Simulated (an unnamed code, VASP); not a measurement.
## AlN: VASP beside the unnamed code

Aim: how closely do two programs agree when they are given the same cell, functional and k mesh? The cell is taken from a series of VASP runs on this material, whose earlier steps may have relaxed, scaled or displaced it; both programs get it as it stands.

Calculated with the unnamed code; plane waves, with VASP 6.6.1 beside it; elastic constants at PBE.

### Step 1. Set-up

Symmetry: P6_3mc, No. 186, hexagonal system. Conventional cell: a = 3.144 Å, b = 3.144 Å, c = 5.041 Å, α = 90.00°, β = 90.00°, γ = 120.00°. Nearest to Al lie 4 N at 1.91 to 1.92 Å. N has 4 Al at 1.91 to 1.92 Å nearest. Farther neighbours and most contacts between anions are not listed.

### Step 2. VASP: elastic constants, PBE

Elastic constants are differences of stresses under small strains, so they test the stress and the mesh.

Lines of VASP's logs that name or quote its potential files are left out.

INCAR reads:

```
SYSTEM = AlN
PREC = Accurate
ENCUT = 800
EDIFF = 1E-07
NELM = 100
ISMEAR = 0
SIGMA = 0.03
LREAL = .FALSE.
ALGO = Normal
GGA = PE
NBANDS = 14
LORBIT = 11
LWAVE = .FALSE.
LCHARG = .FALSE.
KPAR = 8
IBRION = 6
NFREE = 2
POTIM = 0.015
ISIF = 3
NSW = 1
```

POSCAR reads:

```
AlN
1.0
    3.1442049397      0.0000000000      0.0000000000
   -1.5721024700      2.7229613526      0.0000000000
    0.0000000000      0.0000000000      5.0413791979
Al N
2 2
Direct
    0.6666666667      0.3333333333      0.5017526443
    0.3333333333      0.6666666667      0.0017526443
    0.6666666667      0.3333333333      0.8832473557
    0.3333333333      0.6666666667      0.3832473557
```

KPOINTS reads:

```
Automatic mesh
0
Gamma
8 8 4
0 0 0
```

Potentials, in the order of the species: Al and N (PBE family, release 64).

Started as:

```
$ mpirun -np 8 vasp_std
```

Numbers of over 12 decimals in the logs are rounded to 6 here.

What it wrote:

```text
[banner, memory and clock lines left out]
running    8 mpi-ranks, on    1 nodes
 distrk:  each k-point on    1 cores,    8 groups
 distr:  one band on    1 cores,    1 groups

 POSCAR found type information on POSCAR AlN
 POSCAR found :  2 types and       4 ions
|                                                                             |
|           W    W    AA    RRRRR   N    N  II  N    N   GGGG   !!!           |
|           W    W   A  A   R    R  NN   N  II  NN   N  G    G  !!!           |
|           W    W  A    A  R    R  N N  N  II  N N  N  G       !!!           |
|           W WW W  AAAAAA  RRRRR   N  N N  II  N  N N  G  GGG   !            |
|           WW  WW  A    A  R   R   N   NN  II  N   NN  G    G                |
|           W    W  A    A  R    R  N    N  II  N    N   GGGG   !!!           |
|                                                                             |
|     For optimal performance we recommend to set                             |
|       NCORE = 2 up to number-of-cores-per-socket                            |
|     NCORE specifies how many cores store one orbital (NPAR=cpu/NCORE).      |
|     This setting can greatly improve the performance of VASP for DFT.       |
|     The default, NCORE=1 might be grossly inefficient on modern             |
|     multi-core architectures or massively parallel machines. Do your        |
|     Unfortunately you need to use the default for GW and RPA                |
|     calculations (for HF NCORE is supported but not extensively tested      |
|     yet).                                                                   |
|                                                                             |

 LDA part: xc-table for (Slater+PW92), standard interpolation
 POSCAR, INCAR and KPOINTS ok, starting setup
 FFT: planning ... GRIDC
 FFT: planning ... GRID_SOFT
 FFT: planning ... GRID
 WAVECAR not read
 entering main loop
       N       E                     dE             d eps       ncg     rms          rms(c)
DAV:   1     0.628513882996E+02    0.62851E+02   -0.93204E+03   840   0.143E+03
DAV:   2    -0.286770673104E+02   -0.91528E+02   -0.83190E+02  1120   0.277E+02
DAV:   3    -0.343627539225E+02   -0.56857E+01   -0.56586E+01  1170   0.740E+01
DAV:   4    -0.344223606323E+02   -0.59607E-01   -0.59586E-01   960   0.907E+00
DAV:   5    -0.344233403851E+02   -0.97975E-03   -0.97913E-03  1146   0.113E+00    0.120E+01
DAV:   6    -0.297548465948E+02    0.46685E+01   -0.13235E+01  1086   0.314E+01    0.404E+00
DAV:   7    -0.297990053330E+02   -0.44159E-01   -0.80248E-01   906   0.675E+00    0.287E+00
DAV:   8    -0.297926823542E+02    0.63230E-02   -0.77397E-02  1032   0.321E+00    0.610E-01
DAV:   9    -0.297863784339E+02    0.63039E-02   -0.16800E-02  1158   0.108E+00    0.269E-01
DAV:  10    -0.297871694839E+02   -0.79105E-03   -0.42977E-03  1014   0.524E-01    0.194E-01
DAV:  11    -0.297869023765E+02    0.26711E-03   -0.69774E-04  1104   0.229E-01    0.424E-02
DAV:  12    -0.297869063901E+02   -0.40136E-05   -0.35860E-05  1080   0.524E-02    0.131E-02
DAV:  13    -0.297869056023E+02    0.78775E-06   -0.15249E-05  1074   0.372E-02    0.591E-03
DAV:  14    -0.297869055255E+02    0.76877E-07   -0.70809E-07  1038   0.665E-03
   1 F= -.29786906E+02 E0= -.29786906E+02  d E =-.116459E-12
[... from here on, the cycles between the ionic steps are left out ...]
   2 F= -.29763027E+02 E0= -.29763027E+02  d E =-.847965E-17
  12 F= -.29783193E+02 E0= -.29783193E+02  d E =-.912545E-24
  13 F= -.29783193E+02 E0= -.29783193E+02  d E =-.942900E-24
  14 F= -.29785293E+02 E0= -.29785293E+02  d E =-.185500E-25
  15 F= -.29785293E+02 E0= -.29785293E+02  d E =-.188495E-25
  16 F= -.29784726E+02 E0= -.29784726E+02  d E =-.519795E-14
  17 F= -.29784679E+02 E0= -.29784679E+02  d E =-.427913E-20
  18 F= -.29785287E+02 E0= -.29785287E+02  d E =-.480310E-25
  19 F= -.29785287E+02 E0= -.29785287E+02  d E =-.411459E-25
  20 F= -.29784826E+02 E0= -.29784826E+02  d E =-.138076E-20
 Finite differences progress:
  Degree of freedom:  10/ 10
  Displacement:        1/  2
  Total:              19/ 20
 bond charge predicted
       N       E                     dE             d eps       ncg     rms          rms(c)
DAV:   1    -0.297870103687E+02   -0.21845E-02   -0.33064E+00   980   0.143E+01    0.291E-01
DAV:   2    -0.297856907876E+02    0.13196E-02   -0.22623E-02  1298   0.137E+00    0.140E-01
DAV:   3    -0.297848544532E+02    0.83633E-03   -0.20830E-03  1196   0.459E-01    0.389E-02
DAV:   4    -0.297848893894E+02   -0.34936E-04   -0.53237E-04  1262   0.201E-01    0.251E-02
DAV:   5    -0.297848876023E+02    0.17871E-05   -0.60180E-06  1328   0.261E-02    0.115E-02
DAV:   6    -0.297848875742E+02    0.28058E-07   -0.17538E-06  1238   0.135E-02    0.226E-03
DAV:   7    -0.297848875776E+02   -0.34187E-08   -0.20340E-07  1126   0.596E-03
  21 F= -.29784888E+02 E0= -.29784888E+02  d E =-.217257E-14
 Finite differences progress:
  Degree of freedom:  10/ 10
  Displacement:        2/  2
  Total:              20/ 20
```

Hardware: 8 MPI ranks of Intel Xeon 6975P-C (Granite Rapids), shared host.

OUTCAR, selected parts (step 2):

```text
ion  position               nearest neighbor table
   1  0.667  0.333  0.502-   4 1.91   4 1.91   4 1.91   3 1.92   2 3.11   2 3.11   2 3.11   2 3.11
                             2 3.11   2 3.11
   2  0.333  0.667  0.002-   3 1.91   3 1.91   3 1.91   4 1.92   1 3.11   1 3.11   1 3.11   1 3.11
                             1 3.11   1 3.11
   3  0.667  0.333  0.883-   2 1.91   2 1.91   2 1.91   1 1.92
   4  0.333  0.667  0.383-   1 1.91   1 1.91   1 1.91   2 1.92

  LATTYP: Found a hexagonal cell.
 ALAT       =     3.1442049397
 C/A-ratio  =     1.6033875955

 Subroutine GETGRP returns: Found 12 space group operations
 (whereof  6 operations were pure point group operations)

The static configuration has the point symmetry C_3v.
 The point group associated with its full space group is C_6v.

 Found     30 irreducible k-points:

   k-points           NKPTS =     30   k-points in BZ     NKDIM =     30   number of bands    NBANDS=     14

   dimension x,y,z NGX =    30 NGY =   30 NGZ =   48
   dimension x,y,z NGXF=    60 NGYF=   60 NGZF=   96

   ENCUT  =  800.0 eV  58.80 Ry    7.67 a.u.   7.25  7.25 11.63*2*pi/ulx,y,z

   NELECT =      16.0000    total number of electrons

 k-points in reciprocal lattice and weights: Automatic mesh
   0.00000000  0.00000000  0.00000000       0.004
   0.12500000  0.00000000  0.00000000       0.023
   0.25000000  0.00000000  0.00000000       0.023
   0.37500000 -0.00000000  0.00000000       0.023
   0.50000000  0.00000000  0.00000000       0.012
   0.12500000  0.12500000  0.00000000       0.023
   0.25000000  0.12500000  0.00000000       0.047
   0.37500000  0.12500000  0.00000000       0.047
   0.25000000  0.25000000  0.00000000       0.023
[...]
0.25000000  0.25000000  0.50000000       0.023
   0.37500000  0.25000000  0.50000000       0.023

 average (electrostatic) potential at core
       1 -72.0858       2 -72.1330       3 -60.2795       4 -60.2846

 E-fermi :   5.9590

 k-point     1 :       0.0000    0.0000    0.0000
  band No.  band energies     occupation
    ...
      4       5.0080      2.00000
      5       5.0080      2.00000
      6       5.6480      2.00000
      7       5.6480      2.00000
      8       5.8116      2.00000
      9       9.7621      0.00000
     10      12.2271      0.00000
     11      16.1665      0.00000
     12      16.7687      0.00000
     13      16.7687      0.00000
    ...

 k-point     2 :       0.1250    0.0000    0.0000
  band No.  band energies     occupation
    ...
      4       4.1514      2.00000
      5       4.7720      2.00000
      6       4.8187      2.00000
      7       5.6075      2.00000
      8       5.7234      2.00000
      9      10.6056      0.00000
     10      12.9613      0.00000
     11      15.4048      0.00000
     12      15.7225      0.00000
     13      17.3060      0.00000
    ...

 k-point     3 :       0.2500    0.0000    0.0000
  band No.  band energies     occupation
    ...
      4       2.4634      2.00000
      5       3.4114      2.00000
      6       4.3178      2.00000
      7       5.3867      2.00000
      8       5.4416      2.00000
      9      11.7968      0.00000
     10      13.2571      0.00000
     11      13.7561      0.00000
     12      15.5938      0.00000
     13      17.2443      0.00000
    ...

  Total       -0.8403449     -0.8403449     -0.5613618      0.0000000      0.0000000     -0.0000000
  in kB      -31.1936691    -31.1936691    -20.8377943      0.0000000      0.0000000     -0.0000000
  external PRESSURE =     -27.7417108 kB  Pullay stress =       0.0000000 kB

  energy-cutoff  :      800.00
  volume of cell :       43.16
      direct lattice vectors                 reciprocal lattice vectors
     3.144204940  0.000000000  0.000000000     0.318045426  0.183623612  0.000000000
    -1.572102470  2.722961353  0.000000000     0.000000000  0.367247225  0.000000000
     0.000000000  0.000000000  5.041379198     0.000000000  0.000000000  0.198358418

 POSITION                                       TOTAL-FORCE (eV/Angst)
 -----------------------------------------------------------------------------------
      1.57210      0.90765      2.52953        -0.000000      0.000000     -0.084132
     -0.00000      1.81531      0.00884         0.000000     -0.000000     -0.086831
      1.57210      0.90765      4.43778        -0.000000      0.000000      0.275837
     -0.00000      1.81531      1.93210        -0.000000      0.000000     -0.104874
 -----------------------------------------------------------------------------------
    total drift:                               -0.000000     -0.000000      0.000588

  FREE ENERGIE OF THE ION-ELECTRON SYSTEM (eV)
  ---------------------------------------------------
  free  energy   TOTEN  =       -29.7848875776 eV

  energy  without entropy=      -29.7848875776  energy(sigma->0) =      -29.78488758

  SYMMETRIZED ELASTIC MODULI (kBar)
 Direction    XX          YY          ZZ          XY          YZ          ZX
 --------------------------------------------------------------------------------
 XX        4229.5233    911.2769    597.3030     -0.0000      0.0000      0.0000
 YY         911.2769   4229.5233    597.3030     -0.0000      0.0000      0.0000
 ZZ         597.3030    597.3030   4173.1305     -0.0000      0.0000      0.0000
 XY          -0.0000     -0.0000     -0.0000   1659.1232      0.0000      0.0000
 YZ          -0.0000      0.0000      0.0000      0.0000   1226.7383     -0.0000
 ZX          -0.0000      0.0000      0.0000      0.0000     -0.0000   1226.7384
 --------------------------------------------------------------------------------

 Eigenvectors and eigenvalues of the dynamical matrix
 ----------------------------------------------------

   1 f  =   20.866460 THz   131.107837 2PiTHz  696.030197 cm-1    86.296707 meV
             X         Y         Z           dx          dy          dz
      1.572102  0.907654  2.529525    -0.000000    0.000000   -0.026534
     -0.000000  1.815308  0.008836    -0.000000   -0.000000    0.026534
      1.572102  0.907654  4.452785     0.000000    0.000000   -0.706609
     -0.000000  1.815308  1.932095     0.000000    0.000000    0.706609

   2 f  =   19.064444 THz   119.785434 2PiTHz  635.921397 cm-1    78.844169 meV
             X         Y         Z           dx          dy          dz
      1.572102  0.907654  2.529525     0.182643   -0.370721   -0.000000
     -0.000000  1.815308  0.008836     0.182643   -0.370721    0.000000
      1.572102  0.907654  4.452785    -0.253573    0.514692    0.000000
     -0.000000  1.815308  1.932095    -0.253573    0.514692    0.000000

   3 f  =   19.064444 THz   119.785434 2PiTHz  635.921397 cm-1    78.844169 meV
             X         Y         Z           dx          dy          dz
      1.572102  0.907654  2.529525    -0.370721   -0.182643   -0.000000
     -0.000000  1.815308  0.008836    -0.370721   -0.182643    0.000000
      1.572102  0.907654  4.452785     0.514692    0.253573   -0.000000
     -0.000000  1.815308  1.932095     0.514692    0.253573   -0.000000

   4 f  =   18.653118 THz   117.200999 2PiTHz  622.201056 cm-1    77.143064 meV
             X         Y         Z           dx          dy          dz
      1.572102  0.907654  2.529525    -0.167080    0.339130    0.000000
     -0.000000  1.815308  0.008836     0.167080   -0.339130   -0.000000
      1.572102  0.907654  4.452785    -0.264089    0.536034   -0.000000
     -0.000000  1.815308  1.932095     0.264089   -0.536034   -0.000000

   5 f  =   18.653118 THz   117.200999 2PiTHz  622.201056 cm-1    77.143064 meV
             X         Y         Z           dx          dy          dz
      1.572102  0.907654  2.529525     0.339130    0.167080    0.000000
     -0.000000  1.815308  0.008836    -0.339130   -0.167080   -0.000000
      1.572102  0.907654  4.452785     0.536034    0.264089    0.000000
     -0.000000  1.815308  1.932095    -0.536034   -0.264089    0.000000

   6 f  =   17.476515 THz   109.808183 2PiTHz  582.953794 cm-1    72.277026 meV
             X         Y         Z           dx          dy          dz
      1.572102  0.907654  2.529525     0.000000   -0.000000    0.413216
     -0.000000  1.815308  0.008836     0.000000    0.000000    0.413216
      1.572102  0.907654  4.452785     0.000000   -0.000000   -0.573805
     -0.000000  1.815308  1.932095    -0.000000    0.000000   -0.573805

   7 f  =   15.826467 THz    99.440625 2PiTHz  527.914115 cm-1    65.452979 meV
             X         Y         Z           dx          dy          dz
      1.572102  0.907654  2.529525    -0.000000   -0.000000    0.706609
     -0.000000  1.815308  0.008836     0.000000    0.000000   -0.706609
      1.572102  0.907654  4.452785    -0.000000   -0.000000   -0.026534
     -0.000000  1.815308  1.932095     0.000000    0.000000    0.026534

   8 f  =    7.113315 THz    44.694278 2PiTHz  237.274657 cm-1    29.418295 meV
             X         Y         Z           dx          dy          dz
      1.572102  0.907654  2.529525     0.264090   -0.536033    0.000000
     -0.000000  1.815308  0.008836    -0.264090    0.536033    0.000000
      1.572102  0.907654  4.452785    -0.167081    0.339130    0.000000
     -0.000000  1.815308  1.932095     0.167081   -0.339130    0.000000

   9 f  =    7.113315 THz    44.694278 2PiTHz  237.274657 cm-1    29.418295 meV
             X         Y         Z           dx          dy          dz
      1.572102  0.907654  2.529525     0.536033    0.264090    0.000000
     -0.000000  1.815308  0.008836    -0.536033   -0.264090   -0.000000
      1.572102  0.907654  4.452785    -0.339130   -0.167081   -0.000000
     -0.000000  1.815308  1.932095     0.339130    0.167081    0.000000

  10 f/i=    0.001053 THz     0.006618 2PiTHz    0.035132 cm-1     0.004356 meV
             X         Y         Z           dx          dy          dz
      1.572102  0.907654  2.529525    -0.272443   -0.504958   -0.000000
     -0.000000  1.815308  0.008836    -0.272443   -0.504958   -0.000000
      1.572102  0.907654  4.452785    -0.196235   -0.363710   -0.000000
     -0.000000  1.815308  1.932095    -0.196235   -0.363710   -0.000000

  11 f/i=    0.001053 THz     0.006618 2PiTHz    0.035132 cm-1     0.004356 meV
             X         Y         Z           dx          dy          dz
      1.572102  0.907654  2.529525    -0.504958    0.272443   -0.000000
     -0.000000  1.815308  0.008836    -0.504958    0.272443   -0.000000
      1.572102  0.907654  4.452785    -0.363710    0.196235   -0.000000
     -0.000000  1.815308  1.932095    -0.363710    0.196235   -0.000000

  12 f/i=    0.002627 THz     0.016504 2PiTHz    0.087617 cm-1     0.010863 meV
             X         Y         Z           dx          dy          dz
      1.572102  0.907654  2.529525     0.000000   -0.000000   -0.573805
     -0.000000  1.815308  0.008836     0.000000   -0.000000   -0.573805
      1.572102  0.907654  4.452785     0.000000   -0.000000   -0.413216
     -0.000000  1.815308  1.932095     0.000000   -0.000000   -0.413216

 ELASTIC MODULI CONTR FROM IONIC RELAXATION (kBar)
 Direction    XX          YY          ZZ          XY          YZ          ZX
 --------------------------------------------------------------------------------
 XX        -563.9858    285.5537    309.5907      0.0000      0.0000     -0.0000
 YY         285.5537   -563.9858    309.5907      0.0000     -0.0000      0.0000
 ZZ         309.5907    309.5907   -688.4722     -0.0000     -0.0000     -0.0000
 XY           0.0000      0.0000     -0.0000   -424.7697     -0.0000     -0.0000
 YZ          -0.0000      0.0000     -0.0000     -0.0000   -109.2581      0.0000
 ZX           0.0000     -0.0000     -0.0000      0.0000      0.0000   -109.2581
 --------------------------------------------------------------------------------

 TOTAL ELASTIC MODULI (kBar)
 Direction    XX          YY          ZZ          XY          YZ          ZX
 --------------------------------------------------------------------------------
 XX        3665.5375   1196.8306    906.8937     -0.0000      0.0000     -0.0000
 YY        1196.8306   3665.5375    906.8937     -0.0000     -0.0000      0.0000
 ZZ         906.8937    906.8937   3484.6583     -0.0000     -0.0000     -0.0000
 XY          -0.0000     -0.0000     -0.0000   1234.3535     -0.0000     -0.0000
 YZ          -0.0000      0.0000     -0.0000     -0.0000   1117.4802     -0.0000
 ZX           0.0000     -0.0000     -0.0000      0.0000     -0.0000   1117.4803
 --------------------------------------------------------------------------------

 total charge
# of ion       s       p       d       tot
------------------------------------------
    1        0.364   0.424   0.000   0.788
    2        0.364   0.424   0.000   0.788
    3        1.217   2.583   0.000   3.800
    4        1.217   2.583   0.000   3.800
--------------------------------------------------
tot          3.162   6.013   0.000   9.175

[... 2 further parts left out ...]
```

CONTCAR:

```
AlN
   1.00000000000000
     3.1442049396999998    0.0000000000000000    0.0000000000000000
    -1.5721024699999999    2.7229613526000001    0.0000000000000000
     0.0000000000000000    0.0000000000000000    5.0413791979000004
  Al              N
     2     2
Direct
     0.6666666667000030    0.3333333332999970    0.5017526442999980
     0.3333333332999970    0.6666666667000030    0.0017526442999980
     0.6666666667000030    0.3333333332999970    0.8802719794366457
     0.3333333332999970    0.6666666667000030    0.3832473557000000
```

The last energy, forces, stress and levels in OUTCAR belong to the last displaced cell, not to the cell of POSCAR.

(Continued in part 2 of 2.)

[Lines on the potential files, build, host, timing and source positions are cut from VASP's logs without a mark.]

[Logs are printed without paths, hosts, clocks, repeated set-up lines and the standing remarks that a program may print on its own settings, such as how far it seeks lower states.]

[Hosts, paths, dates, database ids (printed as entryN), source tags and the programs' standing remarks are cut or masked in the printed files.]
